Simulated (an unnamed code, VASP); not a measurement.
# HfN in two plane-wave programs

One calculation is typed for both programs; each brings its own data sets. How far apart do they land? The cell is taken from a series of runs on this material, whose earlier steps may have relaxed, scaled, displaced or heated it; both programs get it as it stands.

Method: plane waves, with VASP 6.6.1 beside it; PBEsol, in the unnamed code.

### 1. The structure

The structure is trigonal, space group R-3m (No. 166). Conventional cell: a = 3.151 Å, b = 3.151 Å, c = 7.868 Å, α = 90.00°, β = 90.00°, γ = 120.00°. Nearest to N lie 6 Hf at 2.24 Å. Nearest to Hf lie 6 N at 2.24 Å. Farther neighbours and most contacts between anions are not listed.

Coordinates:

```cif
data_structure
_symmetry_space_group_name_H-M 'R-3m:H'
_symmetry_Int_Tables_number 166
_cell_length_a 3.1513
_cell_length_b 3.1513
_cell_length_c 7.8680
_cell_angle_alpha 90.000
_cell_angle_beta 90.000
_cell_angle_gamma 120.000
_cell_volume 67.67
loop_
_atom_site_label
_atom_site_type_symbol
_atom_site_symmetry_multiplicity
_atom_site_Wyckoff_symbol
_atom_site_fract_x
_atom_site_fract_y
_atom_site_fract_z
_atom_site_occupancy
N1 N 3 b 0.66667 0.33333 0.83333 1
Hf1 Hf 3 a 0.00000 0.00000 0.00000 1
```

### 2. VASP: zone-centre phonons, PBEsol

Second derivatives magnify differences that forces hide, and they need a tight electronic threshold.

Lines of VASP's logs that name or quote its potential files are left out.

Contents of INCAR:

```
SYSTEM = HfN
PREC = Accurate
ENCUT = 600
EDIFF = 1E-08
NELM = 120
ISMEAR = 1
SIGMA = 0.2
LREAL = .FALSE.
ALGO = Normal
GGA = PS
NBANDS = 13
LASPH = .TRUE.
LORBIT = 11
LWAVE = .FALSE.
LCHARG = .FALSE.
ISIF = 2
IBRION = 8
GGA_COMPAT = .FALSE.
KPAR = 2
```

Contents of POSCAR:

```
HfN
1.0
    0.0286537165      2.2569600666      2.2569600666
    2.2569600666      0.0286537165      2.2569600666
    2.2569600666      2.2569600666      0.0286537165
N Hf
1 1
Direct
    0.5000000000      0.5000000000      0.5000000000
    0.0000000000      1.0000000000      0.0000000000
```

Contents of KPOINTS:

```
Automatic mesh
0
Gamma
16 16 16
0 0 0
```

The projector-augmented-wave data sets are N and Hf_pv (PBE family, release 64).

Launch:

```sh
$ mpirun -np 2 vasp_std
```

Numbers of over 12 decimals in the logs are rounded to 6 here.

The log of the run:

```text
[banner, memory and clock lines left out]
running    2 mpi-ranks, on    1 nodes
 distrk:  each k-point on    1 cores,    2 groups
 distr:  one band on    1 cores,    1 groups

 POSCAR found type information on POSCAR N Hf
 POSCAR found :  2 types and       2 ions
|                                                                             |
|               ----> ADVICE to this user running VASP <----                  |
|                                                                             |
|     You enforced a specific xc type in the INCAR file but a different       |
|     [... a line on the potential file left out ...]
|     I HOPE YOU KNOW WHAT YOU ARE DOING!                                     |
|                                                                             |

 LDA part: xc-table for (Slater+PW92), standard interpolation
 POSCAR, INCAR and KPOINTS ok, starting setup
 FFT: planning ... GRIDC
 FFT: planning ... GRID_SOFT
 FFT: planning ... GRID
 WAVECAR not read
 entering main loop
       N       E                     dE             d eps       ncg     rms          rms(c)
DAV:   1     0.431398600505E+02    0.43140E+02   -0.86456E+03 10858   0.122E+03
DAV:   2    -0.233488237067E+02   -0.66489E+02   -0.62043E+02 14045   0.269E+02
DAV:   3    -0.257066467695E+02   -0.23578E+01   -0.23440E+01 13308   0.431E+01
DAV:   4    -0.257177744420E+02   -0.11128E-01   -0.11123E-01 12078   0.331E+00
DAV:   5    -0.257178593001E+02   -0.84858E-04   -0.84855E-04 13162   0.255E-01    0.524E+01
DAV:   6    -0.230910260020E+02    0.26268E+01   -0.82141E+00 13006   0.233E+01    0.429E+01
DAV:   7    -0.230195195999E+02    0.71506E-01   -0.51041E-01 11858   0.641E+00    0.261E+01
DAV:   8    -0.229984819459E+02    0.21038E-01   -0.10177E-01 13237   0.289E+00    0.572E+00
DAV:   9    -0.229922834969E+02    0.61984E-02   -0.24077E-02 12883   0.124E+00    0.208E+00
DAV:  10    -0.229919334169E+02    0.35008E-03   -0.22382E-03 13114   0.439E-01    0.429E-01
DAV:  11    -0.229918824391E+02    0.50978E-04   -0.15656E-04 12597   0.129E-01    0.577E-02
DAV:  12    -0.229918817640E+02    0.67501E-06   -0.11620E-05 13648   0.302E-02    0.110E-02
DAV:  13    -0.229918814651E+02    0.29896E-06   -0.27583E-07 12959   0.537E-03    0.868E-03
DAV:  14    -0.229918814132E+02    0.51892E-07   -0.27581E-08 13261   0.154E-03    0.643E-03
DAV:  15    -0.229918814358E+02   -0.22626E-07   -0.13350E-08  7866   0.116E-03    0.487E-04
DAV:  16    -0.229918814383E+02   -0.24909E-08   -0.19209E-09  5561   0.521E-04
   1 F= -.22991881E+02 E0= -.22991907E+02  d E =0.758296E-04
 Linear response reoptimize wavefunctions to high precision
DAV:   1    -0.229918814371E+02    0.11712E-08   -0.11720E-10  6461   0.119E-04
DAV:   2    -0.229918814371E+02    0.45475E-11   -0.12510E-11  5511   0.416E-05
 Linear response DOF=           2
 Linear response progress:
  Degree of freedom:   1/  2
       N       E                     dE             d eps       ncg     rms          rms(c)
RMM:   1    -0.232486657019E+00   -0.23249E+00    0.16131E-01 63851   0.298E+00
RMM:   2    -0.229929445573E+00    0.25572E-02   -0.36127E-03 45059   0.463E-01    0.621E-01
RMM:   3    -0.230828077996E+00   -0.89863E-03   -0.51859E-04 40970   0.146E-01    0.346E-01
RMM:   4    -0.232273855806E+00   -0.14458E-02   -0.40368E-04 40733   0.130E-01    0.467E-02
RMM:   5    -0.232223699188E+00    0.50157E-04   -0.13880E-05 48592   0.292E-02    0.183E-02
RMM:   6    -0.232187288898E+00    0.36410E-04   -0.74401E-07 48589   0.557E-03    0.123E-02
RMM:   7    -0.232177809223E+00    0.94797E-05   -0.82085E-08 48925   0.189E-03    0.560E-03
RMM:   8    -0.232177476902E+00    0.33232E-06   -0.43256E-09 52376   0.438E-04    0.118E-03
RMM:   9    -0.232178682353E+00   -0.12055E-05   -0.12493E-09 51158   0.138E-04    0.108E-04
RMM:  10    -0.232178598135E+00    0.84217E-07    0.98054E-09 53219   0.244E-05    0.665E-05
RMM:  11    -0.232178537059E+00    0.61076E-07   -0.92081E-10 52166   0.654E-06    0.965E-06
RMM:  12    -0.232178542326E+00   -0.52669E-08   -0.73591E-09 43333   0.204E-06    0.560E-06
 first order change of Fermi-energy   0.37947E-04
 force on displaced ion       1 direction 1 : -12.655   0.060   0.060
 Linear response progress:
  Degree of freedom:   2/  2
       N       E                     dE             d eps       ncg     rms          rms(c)
RMM:   1    -0.208831027674E+00   -0.20883E+00    0.34837E+00 32895   0.115E+01
RMM:   2    -0.205523917313E+00    0.33071E-02   -0.26689E-02 43635   0.123E+00    0.617E-01
RMM:   3    -0.204947723249E+00    0.57619E-03   -0.66948E-04 53221   0.140E-01    0.333E-01
RMM:   4    -0.204411268084E+00    0.53646E-03   -0.73677E-05 58003   0.604E-02    0.142E-01
RMM:   5    -0.204128742606E+00    0.28253E-03   -0.13338E-05 60475   0.267E-02    0.144E-02
RMM:   6    -0.204142233649E+00   -0.13491E-04   -0.32473E-06 57777   0.105E-02    0.105E-02
RMM:   7    -0.204141233622E+00    0.10000E-05    0.39398E-06 62894   0.224E-03    0.801E-03
RMM:   8    -0.204139855336E+00    0.13783E-05    0.52851E-07 63036   0.717E-04    0.141E-03
RMM:   9    -0.204139405788E+00    0.44955E-06   -0.10710E-06 64958   0.268E-04    0.243E-04
RMM:  10    -0.204139413769E+00   -0.79803E-08   -0.86398E-07 65230   0.939E-05    0.181E-05
RMM:  11    -0.204139420107E+00   -0.63383E-08   -0.40296E-07 64425   0.404E-05    0.432E-06
RMM:  12    -0.204139412239E+00    0.78679E-08   -0.23683E-07 60682   0.201E-05    0.936E-06
RMM:  13    -0.204139409443E+00    0.27959E-08   -0.11452E-07 48836   0.102E-05    0.185E-05
RMM:  14    -0.204139409582E+00   -0.13902E-09   -0.65322E-08 42036   0.581E-06    0.746E-06
 first order change of Fermi-energy   0.12067E-03
 force on displaced ion       2 direction 1 : -12.656   0.060   0.060
 Linear response finished
```

OUTCAR, selected parts (step 2):

```text
ion  position               nearest neighbor table
   1  0.500  0.500  0.500-   2 2.24   2 2.24   2 2.24   2 2.24   2 2.24   2 2.24
   2  0.000  0.000  0.000-   1 2.24   1 2.24   1 2.24   1 2.24   1 2.24   1 2.24

  LATTYP: Found a trigonal (rhomboedric) cell.
 ALAT       =     3.1919521488
 COS(alpha) =     0.5126543976

 Subroutine GETGRP returns: Found 12 space group operations
 (whereof 12 operations were pure point group operations)

The static configuration has the point symmetry D_3d.

 Found    417 irreducible k-points:

   k-points           NKPTS =    417   k-points in BZ     NKDIM =    417   number of bands    NBANDS=     13

   dimension x,y,z NGX =    28 NGY =   28 NGZ =   28
   dimension x,y,z NGXF=    56 NGYF=   56 NGZF=   56

   ENCUT  =  600.0 eV  44.10 Ry    6.64 a.u.   6.38  6.38  6.38*2*pi/ulx,y,z

   NELECT =      15.0000    total number of electrons

 k-points in reciprocal lattice and weights: Automatic mesh
   0.00000000  0.00000000  0.00000000       0.000
   0.06250000  0.00000000  0.00000000       0.001
   0.12500000  0.00000000  0.00000000       0.001
   0.18750000  0.00000000 -0.00000000       0.001
   0.25000000  0.00000000  0.00000000       0.001
   0.31250000  0.00000000 -0.00000000       0.001
   0.37500000  0.00000000 -0.00000000       0.001
   0.43750000  0.00000000  0.00000000       0.001
   0.50000000  0.00000000  0.00000000       0.001
[...]
-0.43750000  0.50000000  0.43750000       0.001
   0.50000000  0.50000000  0.50000000       0.000

 average (electrostatic) potential at core
       1 -61.4848       2 -34.1729

  Total        0.1249329      0.1249329      0.1249329     -0.2308758     -0.2308758     -0.2308758
  in kB        8.8743333      8.8743333      8.8743333    -16.3997469    -16.3997469    -16.3997469
  external PRESSURE =       8.8743333 kB  Pullay stress =       0.0000000 kB

  energy-cutoff  :      600.00
  volume of cell :       22.56
      direct lattice vectors                 reciprocal lattice vectors
     0.028653716  2.256960067  2.256960067    -0.225801047  0.222970281  0.222970281
     2.256960067  0.028653716  2.256960067     0.222970281 -0.225801047  0.222970281
     2.256960067  2.256960067  0.028653716     0.222970281  0.222970281 -0.225801047

 POSITION                                       TOTAL-FORCE (eV/Angst)
 -----------------------------------------------------------------------------------
      2.27129      2.27129      2.27129        -0.000000      0.000000      0.000000
      0.00000      0.00000      0.00000         0.000000     -0.000000     -0.000000
 -----------------------------------------------------------------------------------
    total drift:                                0.000000      0.000000      0.000000

 Eigenvectors and eigenvalues of the dynamical matrix
 ----------------------------------------------------

   1 f  =   15.471497 THz    97.210281 2PiTHz  516.073579 cm-1    63.984940 meV
             X         Y         Z           dx          dy          dz
      2.271287  2.271287  2.271287    -0.680905    0.680905    0.000000
      0.000000  0.000000  0.000000     0.190705   -0.190705    0.000000

   2 f  =   15.471497 THz    97.210281 2PiTHz  516.073579 cm-1    63.984940 meV
             X         Y         Z           dx          dy          dz
      2.271287  2.271287  2.271287    -0.393121   -0.393121    0.786241
      0.000000  0.000000  0.000000     0.110104    0.110104   -0.220207

   3 f  =   15.361276 THz    96.517746 2PiTHz  512.397026 cm-1    63.529106 meV
             X         Y         Z           dx          dy          dz
      2.271287  2.271287  2.271287    -0.555955   -0.555955   -0.555955
      0.000000  0.000000  0.000000     0.155715    0.155715    0.155715

   4 f/i=    0.000032 THz     0.000204 2PiTHz    0.001082 cm-1     0.000134 meV
             X         Y         Z           dx          dy          dz
      2.271287  2.271287  2.271287    -0.166376   -0.041743    0.208119
      0.000000  0.000000  0.000000    -0.594039   -0.149042    0.743079

   5 f/i=    0.000032 THz     0.000204 2PiTHz    0.001082 cm-1     0.000134 meV
             X         Y         Z           dx          dy          dz
      2.271287  2.271287  2.271287    -0.144258    0.216215   -0.071957
      0.000000  0.000000  0.000000    -0.515066    0.771986   -0.256920

   6 f/i=    0.000167 THz     0.001049 2PiTHz    0.005570 cm-1     0.000691 meV
             X         Y         Z           dx          dy          dz
      2.271287  2.271287  2.271287    -0.155715   -0.155715   -0.155715
      0.000000  0.000000  0.000000    -0.555955   -0.555955   -0.555956

 ELASTIC MODULI CONTR FROM IONIC RELAXATION (kBar)
 Direction    XX          YY          ZZ          XY          YZ          ZX
 --------------------------------------------------------------------------------
 XX           0.0000      0.0000      0.0000      0.0000      0.0000      0.0000
 YY           0.0000      0.0000      0.0000      0.0000      0.0000      0.0000
 ZZ           0.0000      0.0000      0.0000      0.0000      0.0000      0.0000
 XY           0.0000      0.0000      0.0000      0.0000      0.0000      0.0000
 YZ           0.0000      0.0000      0.0000      0.0000      0.0000      0.0000
 ZX           0.0000      0.0000      0.0000      0.0000      0.0000      0.0000
 --------------------------------------------------------------------------------
```

Harder data sets than Hf_pv exist (the GW ones), and pressures, volumes and forces can shift noticeably with them.

(Part 1 of 2 ends here.)

[Lines on the potential files, build, host, timing and source positions are cut from VASP's logs without a mark.]

[Logs are printed without paths, hosts, clocks, repeated set-up lines and the standing remarks that a program may print on its own settings, such as how far it seeks lower states.]

[Hosts, paths, dates, database ids (printed as entryN), source tags and the programs' standing remarks are cut or masked in the printed files.]

[VASP runs that did not converge can be left out without a line of their own.]
